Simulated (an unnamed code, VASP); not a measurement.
# Cross-check of B27P26 (V_P) between VASP and the unnamed code

Wanted: the spread between two codes on one cell, functional and k mesh. Of the first pair: The structure shown is the start of the unnamed-code relaxation below; VASP solves that cell, so the two are compared at the walk's first step.

Main program and level: unnamed code; plane waves, with VASP 6.6.1 beside it; r2SCAN.

## (1) Starting point

The cell holds 53 atoms: 27 B and 26 P. Its edges and angles: a = 9.767 Å, b = 9.767 Å, c = 9.767 Å, α = 60.0°, β = 60.0°, γ = 60.0°. It derives from BP (BP (F-43m)). Nearest the centre at fractional (0.250, 0.583, 0.583): B9 at 1.96 Å, B17 at 1.97 Å, B18 at 2.01 Å, B15 at 2.04 Å, P32 at 3.22 Å, P50 at 3.23 Å, P29 at 3.23 Å, P49 at 3.24 Å. The cell carries charge +3.

## (2) the unnamed code: relaxation, r2SCAN

The unnamed code runs on its PAW soft_1 files.

The two programs are compared at the cell with which this relaxation starts, whose forces are those of its first step.

input.yaml

```yaml
crystal:
  lattice:
    - [0.0, 6.90662457, 6.90662457]
    - [6.90662457, 0.0, 6.90662457]
    - [6.90662457, 6.90662457, 0.0]
  atoms:
    - { symbol: B, position: [0.0, 0.0, 0.0] }
    - { symbol: P, position: [0.25, 0.25, 0.25] }
    - { symbol: B, position: [0.0, 0.0, 0.33333333] }
    - { symbol: P, position: [0.25, 0.25, 0.58333333] }
    - { symbol: B, position: [0.0, 0.0, 0.66666667] }
    - { symbol: P, position: [0.25, 0.25, 0.91666667] }
    - { symbol: B, position: [0.0, 0.33333333, 0.0] }
    - { symbol: P, position: [0.25, 0.58333333, 0.25] }
    - { symbol: B, position: [0.0, 0.33333333, 0.33333333] }
    - { symbol: B, position: [0.0, 0.33333333, 0.66666667] }
    - { symbol: P, position: [0.25, 0.58333333, 0.91666667] }
    - { symbol: B, position: [0.0, 0.66666667, 0.0] }
    - { symbol: P, position: [0.25, 0.91666667, 0.25] }
    - { symbol: B, position: [0.0, 0.66666667, 0.33333333] }
    - { symbol: P, position: [0.25, 0.91666667, 0.58333333] }
    - { symbol: B, position: [0.0, 0.66666667, 0.66666667] }
    - { symbol: P, position: [0.25, 0.91666667, 0.91666667] }
    - { symbol: B, position: [0.33333333, 0.0, 0.0] }
    - { symbol: P, position: [0.58333333, 0.25, 0.25] }
    - { symbol: B, position: [0.33333333, 0.0, 0.33333333] }
    - { symbol: P, position: [0.58333333, 0.25, 0.58333333] }
    - { symbol: B, position: [0.33333333, 0.0, 0.66666667] }
    - { symbol: P, position: [0.58333333, 0.25, 0.91666667] }
    - { symbol: B, position: [0.33333333, 0.33333333, 0.0] }
    - { symbol: P, position: [0.58333333, 0.58333333, 0.25] }
    - { symbol: B, position: [0.33333333, 0.33333333, 0.33333333] }
    - { symbol: P, position: [0.58333333, 0.58333333, 0.58333333] }
    - { symbol: B, position: [0.33333333, 0.33333333, 0.66666667] }
    - { symbol: P, position: [0.58333333, 0.58333333, 0.91666667] }
    - { symbol: B, position: [0.33333333, 0.66666667, 0.0] }
    - { symbol: P, position: [0.58333333, 0.91666667, 0.25] }
    - { symbol: B, position: [0.33333333, 0.66666667, 0.33333333] }
    - { symbol: P, position: [0.58333333, 0.91666667, 0.58333333] }
    - { symbol: B, position: [0.33333333, 0.66666667, 0.66666667] }
    - { symbol: P, position: [0.58333333, 0.91666667, 0.91666667] }
    - { symbol: B, position: [0.66666667, 0.0, 0.0] }
    - { symbol: P, position: [0.91666667, 0.25, 0.25] }
    - { symbol: B, position: [0.66666667, 0.0, 0.33333333] }
    - { symbol: P, position: [0.91666667, 0.25, 0.58333333] }
    - { symbol: B, position: [0.66666667, 0.0, 0.66666667] }
    - { symbol: P, position: [0.91666667, 0.25, 0.91666667] }
    - { symbol: B, position: [0.66666667, 0.33333333, 0.0] }
    - { symbol: P, position: [0.91666667, 0.58333333, 0.25] }
    - { symbol: B, position: [0.66666667, 0.33333333, 0.33333333] }
    - { symbol: P, position: [0.91666667, 0.58333333, 0.58333333] }
    - { symbol: B, position: [0.66666667, 0.33333333, 0.66666667] }
    - { symbol: P, position: [0.91666667, 0.58333333, 0.91666667] }
    - { symbol: B, position: [0.66666667, 0.66666667, 0.0] }
    - { symbol: P, position: [0.91666667, 0.91666667, 0.25] }
    - { symbol: B, position: [0.66666667, 0.66666667, 0.33333333] }
    - { symbol: P, position: [0.91666667, 0.91666667, 0.58333333] }
    - { symbol: B, position: [0.66666667, 0.66666667, 0.66666667] }
    - { symbol: P, position: [0.91666667, 0.91666667, 0.91666667] }
  host:
    repeats: [3, 3, 3]
    atoms:
      - { symbol: B, position: [0.0, 0.0, 0.0] }
      - { symbol: P, position: [0.75, 0.75, 0.75] }
total_charge: 3
basis:
  ecutwfc: 500
  xc_grid: 2
hamiltonian:
  xc: r2scan
  pseudopotentials: { kind: paw, paw: { folder: soft_1 } }
kpoints:
  mp_grid: { grid: [2, 2, 2], shift: [0.5, 0.5, 0.5] }
magnetization:
  spin_polarized: true
  initial_magnetization: 2
  spin_locking: { lock_magnetization: hard }
scf:
  occupations: { method: fixed }
  max_iter: 60
output:
  forces: true
  charged_corrections:
    epsilon: 9.31
    static_epsilon: 9.42
    defect_position: [0.25, 0.583333, 0.583333]
relax:
  f_tol: 0.02
  max_steps: 80
  random_displacement: { amplitude: 0.05, seed: 4839 }
checkpoint:
  write: "../qp3_M2.relax.run"
  compress: false
  write_wavefunctions: true
  write_every: 100000
```

On the command line:

```sh
$ dft run input.yaml --threads 4 --pin off --max-ram 7536MiB --backend cpu --events-out ev --progress --plain --runs-dir out
```

Numbers of over 12 decimals in the logs are rounded to 6 here.

What it wrote:

```text
Warning: This run holds its total moment fixed (magnetization.spin_locking.lock_magnetization: hard) and mixes its density by anderson or broyden (scf.mixing.algorithm, typed or taken by auto). Slabs with a fixed moment have converged under broyden above another state at the same moment, at the default mixing steps and at smaller ones, and under scf.lower_state_search: standard, light or off a state that such a mixer [...]
Engine: dft, x86_64-unknown-linux-gnu
Pseudopotentials: kind: paw
Pseudopotential: B, paw, valence charge 3, recommended cutoff 500 eV (meta_gga), soft_1/B.paw
Pseudopotential: P, paw, valence charge 5, recommended cutoff 500 eV (meta_gga), soft_1/P.paw
Functional definition: r2SCAN
  parameter k0 = 0.174
  parameter k1 = 0.065
  parameter a1 = 4.9479
  exchange = r2scan_x(k0 = k0, k1 = k1, a1 = a1)
  correlation = r2scan_c
Crystal: 53 atoms, lattice volume = 658.912 Å³
Basis set: ecut = 500 eV, 16625 PW (Γ), exchange–correlation on 144×144×144 points (8 copies of the dense FFT grid, shifted against one another)
Bands: 158, of which v1, the nominal top of the filled ones, is band 104 counted from 1 (103 counted from 0)
Symmetry: 1 space group operations
k-points: 4 of 8 (time reversal used)
Non-local potential: B, projectors of the file, l = 0: 2, l = 1: 2, l = 2: 1
Non-local potential: P, projectors of the file, l = 0: 2, l = 1: 2, l = 2: 1
PAW form: soft (Blöchl's): semilocal exchange-correlation on the pseudo side does not see the compensation charge
PAW frozen core: B, regenerated for the run's functional (the file was generated under x = pbe(κ = 0.804, μ = 0.219515), c = pbe(β = 0.066725))
PAW frozen core: P, regenerated for the run's functional (the file was generated under x = pbe(κ = 0.804, μ = 0.219515), c = pbe(β = 0.066725))
PAW one-centre angular grid: B, 302 points (default); XC on 223 of its mesh's 2233 points in the sphere
PAW one-centre angular grid: P, 302 points (default); XC on 160 Gauss nodes
Initial density: superposition of atomic densities (chi_scale 0.1, normalization cell)
Starting moments: Σ|m| = 2 μB on 53 of 53 sites
Initial wavefunctions: pseudopotential atomic-orbital guess
Functional: x = r2scan, c = r2scan; τ floored in thin density (d = 2e-4 eV/Å³)
SCF iter   1: F=—  HF=-24015.756476 eV  |F-HF|=—  |Δ(HF+E_count)|=         —  Δρ=3.92e-2 (↑3.92e-2 ↓3.87e-2)  dr2=4.59e1  dr2_τ=1.09e0  dr2_m=2.06e-2  M=2.000 μB ∫|m|=2.001 μB  β_m=1.20  ethr=3.10e-3  ⟨swp⟩=5.0  Hψ=4660  notcnv=0  defer=392
preconditioner: auto → Resta (q_TF=auto, 2.251 Å⁻¹)  ε∞=4.5  [insulator: Δε(μ)=0.133 eV  Ē_g=11.178 eV  n_scr=136 (ndim 8)  ℏωp=20.9 eV  f_vac=0.000  ε∞_Penn≈4.5]
spin=Collinear: Resta preconditioning applied to the charge; magnetization (m = ρ↑ − ρ↓) channel mixes plain (no charge-response kernel on spin).
SCF iter   2: F=—  HF=-24009.648313 eV  |F-HF|=—  |Δ(HF+E_count)|=    6.11e0  Δρ=2.72e-2 (↑2.72e-2 ↓2.70e-2)  dr2=2.04e1  dr2_τ=4.08e-2  dr2_m=6.72e-4  M=2.000 μB ∫|m|=2.064 μB  β_m=1.20  ethr=3.10e-3  ⟨swp⟩=2.5  Hψ=1939  notcnv=0  defer=414  κ⁻¹=1.0e0(r=1)
SCF iter   3: F=—  HF=-24007.103726 eV  |F-HF|=—  |Δ(HF+E_count)|=    2.54e0  Δρ=9.72e-3 (↑9.69e-3 ↓9.72e-3)  dr2=2.58e0  dr2_τ=8.07e-3  dr2_m=8.06e-3  M=2.000 μB ∫|m|=2.099 μB  β_m=1.20  ethr=3.10e-3  ⟨swp⟩=2.5  Hψ=1739  notcnv=0  defer=412  κ⁻¹=5.3e-2(r=2)
SCF iter   4: F=—  HF=-24007.045309 eV  |F-HF|=—  |Δ(HF+E_count)|=   5.84e-2  Δρ=5.72e-3 (↑5.72e-3 ↓5.68e-3)  dr2=9.83e-1  dr2_τ=2.88e-3  dr2_m=2.69e-4  M=2.000 μB ∫|m|=2.066 μB  β_m=1.20  ethr=1.24e-3  ⟨swp⟩=2.1  Hψ=1319  notcnv=0  defer=412  κ⁻¹=1.6e-2(r=3)
SCF iter   5: F=—  HF=-24007.011976 eV  |F-HF|=—  |Δ(HF+E_count)|=   3.33e-2  Δρ=1.57e-3 (↑1.49e-3 ↓1.57e-3)  dr2=7.24e-2  dr2_τ=3.01e-4  dr2_m=6.06e-4  M=2.000 μB ∫|m|=2.072 μB  β_m=1.20  ethr=4.73e-4  ⟨swp⟩=3.0  Hψ=1579  notcnv=0  defer=416  κ⁻¹=7.4e-4(r=4)
SCF iter   6: F=—  HF=-24007.021669 eV  |F-HF|=—  |Δ(HF+E_count)|=   9.69e-3  Δρ=8.69e-4 (↑8.50e-4 ↓8.69e-4)  dr2=1.95e-2  dr2_τ=8.16e-5  dr2_m=6.00e-5  M=2.000 μB ∫|m|=2.055 μB  β_m=1.20  ethr=3.48e-5  ⟨swp⟩=2.5  Hψ=1553  notcnv=0  defer=416  κ⁻¹=3.7e-4(r=5)
SCF iter   7: F=—  HF=-24007.026374 eV  |F-HF|=—  |Δ(HF+E_count)|=   4.71e-3  Δρ=3.85e-4 (↑3.65e-4 ↓3.85e-4)  dr2=2.15e-3  dr2_τ=4.72e-5  dr2_m=3.47e-5  M=2.000 μB ∫|m|=2.055 μB  β_m=1.20  ethr=9.38e-6  ⟨swp⟩=2.5  Hψ=1752  notcnv=0  defer=416  κ⁻¹=3.6e-5(r=6)
[...]
k-point 2 ↑: bands = [... 100 lower, 6.8140, 6.9868, 7.2342, 7.5303, 7.9041, 8.8004, 9.5300, 9.6789, ... 50 higher]
  k-point 3 ↓: bands = [... 100 lower, 6.8639, 7.0739, 7.2892, 7.6377, 8.5744, 9.4045, 10.1712, 10.2746, ... 50 higher]
--- Relaxed structure (7 steps of the walk, 6 accepted, 0 SCFs on fresh bases) ---
  F+E_penalty+E_count = -24009.87569170 eV   max|allowed force component| = 1.107e-2 eV/Å
  atoms:
    - { symbol: B, position: [0.000521725, -0.000819211, -0.000424338] }
    - { symbol: P, position: [0.250658, 0.249315, 0.250685] }
    - { symbol: B, position: [-0.000205611, -0.000969037, 0.332302] }
    - { symbol: P, position: [0.249194, 0.250201, 0.582241] }
    - { symbol: B, position: [5.9555973850739506e-5, -0.0007462, 0.667827] }
    - { symbol: P, position: [0.249249, 0.250019, 0.919582] }
    - { symbol: B, position: [-0.000292402, 0.331613, -0.000220694] }
    - { symbol: P, position: [0.249057, 0.581061, 0.251348] }
    - { symbol: B, position: [0.000714477, 0.332552, 0.332869] }
    - { symbol: B, position: [-4.471907629641225e-5, 0.331832, 0.667971] }
    - { symbol: P, position: [0.249077, 0.581085, 0.919222] }
    - { symbol: B, position: [-1.2661826710169688e-5, 0.667330, -0.000142198] }
    - { symbol: P, position: [0.249292, 0.918607, 0.250938] }
    - { symbol: B, position: [-5.138004649490879e-5, 0.667434, 0.332380] }
    - { symbol: P, position: [0.249270, 0.917953, 0.582321] }
    - { symbol: B, position: [-0.042799, 0.680403, 0.681441] }
    - { symbol: P, position: [0.250038, 0.916101, 0.917303] }
    - { symbol: B, position: [0.334971, -0.00204049, -0.00125177] }
    - { symbol: P, position: [0.584560, 0.248941, 0.250116] }
    - { symbol: B, position: [0.335575, -0.000709118, 0.332346] }
    - { symbol: P, position: [0.586541, 0.250146, 0.582206] }
    - { symbol: B, position: [0.335185, -0.00193713, 0.667647] }
    - { symbol: P, position: [0.584301, 0.248939, 0.917813] }
    - { symbol: B, position: [0.335476, 0.331843, -0.000124461] }
    - { symbol: P, position: [0.586602, 0.581279, 0.250964] }
    - { symbol: B, position: [0.335557, 0.331834, 0.332380] }
    - { symbol: P, position: [0.585903, 0.581328, 0.582374] }
    - { symbol: B, position: [0.348419, 0.289133, 0.681460] }
    - { symbol: P, position: [0.584093, 0.582031, 0.917334] }
    - { symbol: B, position: [0.335098, 0.666983, -0.001245] }
    - { symbol: P, position: [0.584402, 0.916504, 0.250144] }
    - { symbol: B, position: [0.348471, 0.680468, 0.290024] }
    - { symbol: P, position: [0.584222, 0.916250, 0.583028] }
    - { symbol: B, position: [0.347648, 0.679613, 0.680544] }
    - { symbol: P, position: [0.584275, 0.916264, 0.917249] }
    - { symbol: B, position: [0.667461, -0.000723904, -0.000488701] }
    - { symbol: P, position: [0.917427, 0.249466, 0.250616] }
    - { symbol: B, position: [0.667450, -0.000706067, 0.332559] }
    - { symbol: P, position: [0.917288, 0.249385, 0.584100] }
    - { symbol: B, position: [0.666075, -0.0019904, 0.667575] }
    - { symbol: P, position: [0.916800, 0.248843, 0.918006] }
    - { symbol: B, position: [0.667361, 0.332325, -0.000402991] }
    - { symbol: P, position: [0.917235, 0.582745, 0.250698] }
    - { symbol: B, position: [0.667094, 0.331713, 0.332325] }
    - { symbol: P, position: [0.918187, 0.581240, 0.582279] }
    - { symbol: B, position: [0.667354, 0.331932, 0.667856] }
    - { symbol: P, position: [0.918075, 0.581231, 0.919554] }
    - { symbol: B, position: [0.666025, 0.666894, -0.0012478] }
    - { symbol: P, position: [0.916882, 0.916644, 0.250096] }
    - { symbol: B, position: [0.667390, 0.667448, 0.332362] }
    - { symbol: P, position: [0.918188, 0.918517, 0.582194] }
    - { symbol: B, position: [0.666159, 0.667084, 0.667673] }
    - { symbol: P, position: [0.916884, 0.916379, 0.917789] }
```

Run time: 5.6 min. Hardware: 4 threads of Intel Xeon Platinum 8375C at 2.90GHz (Ice Lake), shared host; peak memory 3.6 GiB.

## (3) VASP: single point, r2SCAN, start cell, pair 1

The same cell, functional and mesh now go to VASP, with its own data sets.

Lines of VASP's logs that name or quote its potential files are left out.

INCAR

```
SYSTEM = B27P26
PREC = Accurate
ENCUT = 460
EDIFF = 1E-06
NELM = 200
ISMEAR = 0
SIGMA = 0.01
LREAL = Auto
ALGO = Normal
METAGGA = R2SCAN
LASPH = .TRUE.
NELECT = 208
NBANDS = 141
ISPIN = 2
MAGMOM = 0.02 0.01 0.02 0.02 0.02 0.02 0.02 0.02 0.08 0.01 0.02 0.01 0.02 0.02 0.08 0.01 0.09 0.11 0.02 0.01 0.01 0.02 0.01 0.02 0.01 0.02 0.02 0.01 0 0 0 0 0 0 0.01 0.01 0.01 0.01 0 0 0.01 0.01 0.01 0.01 0.01 0.01 0.01 0.01 0 0 0.01 0.01 0.01
LORBIT = 11
LWAVE = .FALSE.
LCHARG = .FALSE.
ISIF = 2
ISYM = 0
NUPDOWN = 2
GGA_COMPAT = .FALSE.
LMIXTAU = .TRUE.
```

POSCAR

```
B27P26
1.0
    0.0000000000      6.9066245691      6.9066245691
    6.9066245691      0.0000000000      6.9066245691
    6.9066245691      6.9066245691      0.0000000000
B P
27 26
Direct
    0.9970047597      0.9976538467      0.0061107998
    0.0006540822      0.9996605433      0.3382660338
    0.0003209238      0.0032748993      0.6606785202
    0.9939316956      0.3367790556      0.0016810672
    0.0012994770      0.3380647054      0.3280653201
    0.0003413390      0.3309947540      0.6629308505
    0.0060777156      0.6637457204      0.9974326822
    0.9955101078      0.6656258718      0.3332814716
    0.0048352853      0.6670965613      0.6667712214
    0.3286396238      0.0033238378      0.0037173730
    0.3330888304      0.9941805871      0.3361438684
    0.3327125251      0.0060381883      0.6646256003
    0.3285257476      0.3311656768      0.0038554289
    0.3388112350      0.3335784328      0.3287446679
    0.3352832454      0.3270680891      0.6686793894
    0.3311533698      0.6645590699      0.0062683297
    0.3287112941      0.6642547968      0.3363542461
    0.3390290693      0.6669624871      0.6626881850
    0.6722795562      0.0007416792      0.9971093694
    0.6642789041      0.0025204787      0.3287755078
    0.6653918935      0.0003822417      0.6721248496
    0.6709073229      0.3298656206      0.9962892148
    0.6658655692      0.3277456994      0.3362650564
    0.6623390998      0.3317989094      0.6722571140
    0.6673389373      0.6660002225      0.0050721593
    0.6724291227      0.6644589487      0.3335573661
    0.6719760794      0.6634037299      0.6632477926
    0.2551742146      0.2516061909      0.2467958817
    0.2465265026      0.2515432803      0.5885469753
    0.2488582495      0.2447411877      0.9210848854
    0.2514713204      0.5772717136      0.2510774956
    0.2542792043      0.5830528299      0.9110600898
    0.2462771768      0.9189012573      0.2467161756
    0.2458231924      0.9154096095      0.5891014430
    0.2549960523      0.9139729454      0.9125538730
    0.5808395201      0.2554677010      0.2509495750
    0.5805232295      0.2458076276      0.5879342303
    0.5814526995      0.2511747211      0.9121593967
    0.5865917511      0.5810522868      0.2452620644
    0.5851183106      0.5786248348      0.5881700184
    0.5844966611      0.5826319296      0.9214585122
    0.5896017598      0.9145862696      0.2478115008
    0.5887496793      0.9162884035      0.5830768648
    0.5829241129      0.9217984757      0.9115891471
    0.9209159172      0.2476116202      0.2454009890
    0.9171499676      0.2456834714      0.5888690574
    0.9226069024      0.2462068820      0.9160572486
    0.9194327036      0.5808734006      0.2542435140
    0.9149070486      0.5870794712      0.5864208282
    0.9164443407      0.5850397629      0.9110079659
    0.9171338961      0.9202969463      0.2440386738
    0.9135553029      0.9172469759      0.5890254290
    0.9197744769      0.9133513682      0.9127868378
```

KPOINTS

```
Points of the shifted mesh
8
Reciprocal
 0.2500000000  0.2500000000  0.2500000000 1
 0.2500000000  0.2500000000  0.7500000000 1
 0.2500000000  0.7500000000  0.2500000000 1
 0.2500000000  0.7500000000  0.7500000000 1
 0.7500000000  0.2500000000  0.2500000000 1
 0.7500000000  0.2500000000  0.7500000000 1
 0.7500000000  0.7500000000  0.2500000000 1
 0.7500000000  0.7500000000  0.7500000000 1
```

The projector-augmented-wave data sets are B and P (PBE family, release 64).

On the command line:

```sh
$ export OMP_NUM_THREADS=3
$ mpirun -np 1 vasp_std
```

What it wrote:

```text
[banner, memory and clock lines left out]
running    1 mpi-ranks, on    1 nodes
[...]
Offloading initialized ...    1 GPUs detected
[...]
|                                                                             |
|               ----> ADVICE to this user running VASP <----                  |
|                                                                             |
|     You enforced a specific xc type in the INCAR file but a different       |
|     [... a line on the potential file left out ...]
|     I HOPE YOU KNOW WHAT YOU ARE DOING!                                     |
|                                                                             |

 LDA part: xc-table for (None), standard interpolation
 POSCAR, INCAR and KPOINTS ok, starting setup
[...]
entering main loop
       N       E                     dE             d eps       ncg     rms          rms(c)
DAV:   1     0.470179074842E+03    0.47018E+03   -0.86488E+04  4512   0.122E+03
DAV:   2    -0.450384928422E+03   -0.92056E+03   -0.86824E+03  5474   0.216E+02
DAV:   3    -0.512182004928E+03   -0.61797E+02   -0.60510E+02  5576   0.530E+01
DAV:   4    -0.513598667750E+03   -0.14167E+01   -0.14065E+01  5608   0.862E+00
DAV:   5    -0.513644939073E+03   -0.46271E-01   -0.46160E-01  5616   0.137E+00BRMIX: very serious problems
 the old and the new charge density differ
 old charge density:   211.00000 new  208.00000
    0.377E+01
DAV:   6    -0.469492978558E+03    0.44152E+02   -0.20135E+01  5320   0.101E+01    0.228E+01
DAV:   7    -0.468822486343E+03    0.67049E+00   -0.75313E+00  5448   0.541E+00    0.553E+00
DAV:   8    -0.468815558825E+03    0.69275E-02   -0.38007E-01  5344   0.177E+00    0.231E+00
DAV:   9    -0.468822974471E+03   -0.74156E-02   -0.83564E-02  5480   0.720E-01    0.114E+00
[...]
DAV:  15    -0.468826461764E+03   -0.14663E-05   -0.56145E-06  5072   0.625E-03    0.696E-03
DAV:  16    -0.468826463128E+03   -0.13646E-05   -0.17583E-06  3680   0.334E-03    0.399E-03
DAV:  17    -0.468826463452E+03   -0.32432E-06   -0.35348E-07  3200   0.166E-03
   1 F= -.46882646E+03 E0= -.46882646E+03  d E =-.142960E-20  mag=     2.0000
```

OUTCAR, selected parts (step 3):

```text
  FREE ENERGIE OF THE ION-ELECTRON SYSTEM (eV)
  ---------------------------------------------------
  free  energy   TOTEN  =      -468.8264634524 eV

  energy  without entropy=     -468.8264634524  energy(sigma->0) =     -468.82646345

 magnetization (x)
# of ion       s       p       d       tot
------------------------------------------
    1        0.002   0.033   0.000   0.035
    2        0.003   0.032   0.000   0.034
    3        0.002   0.023   0.000   0.025
    4        0.003   0.031   0.000   0.033
    5        0.004   0.044   0.000   0.049
    6        0.003   0.025   0.000   0.028
    7        0.003   0.031   0.000   0.033
    8        0.003   0.034   0.000   0.037
    9        0.005   0.016   0.000   0.021
   10        0.000   0.013   0.000   0.014
   11        0.003   0.033   0.000   0.037
   12        0.000   0.007   0.000   0.007
   13        0.002   0.028   0.000   0.030
[...]
--------------------------------------------------
tot          0.080   1.196   0.000   1.277

[... 1 further part left out ...]
```

The run ends at a pressure of -15.79 GPa, with forces up to 2.4 eV/Å.

(Continued in part 2 of 2.)

[Lines on the potential files, build, host, timing and source positions are cut from VASP's logs without a mark.]

[Logs are printed without paths, hosts, clocks, repeated set-up lines and the standing remarks that a program may print on its own settings, such as how far it seeks lower states.]

[Hosts, paths, dates, database ids (printed as entryN), source tags and the programs' standing remarks are cut or masked in the printed files.]

[VASP runs that did not converge can be left out without a line of their own.]
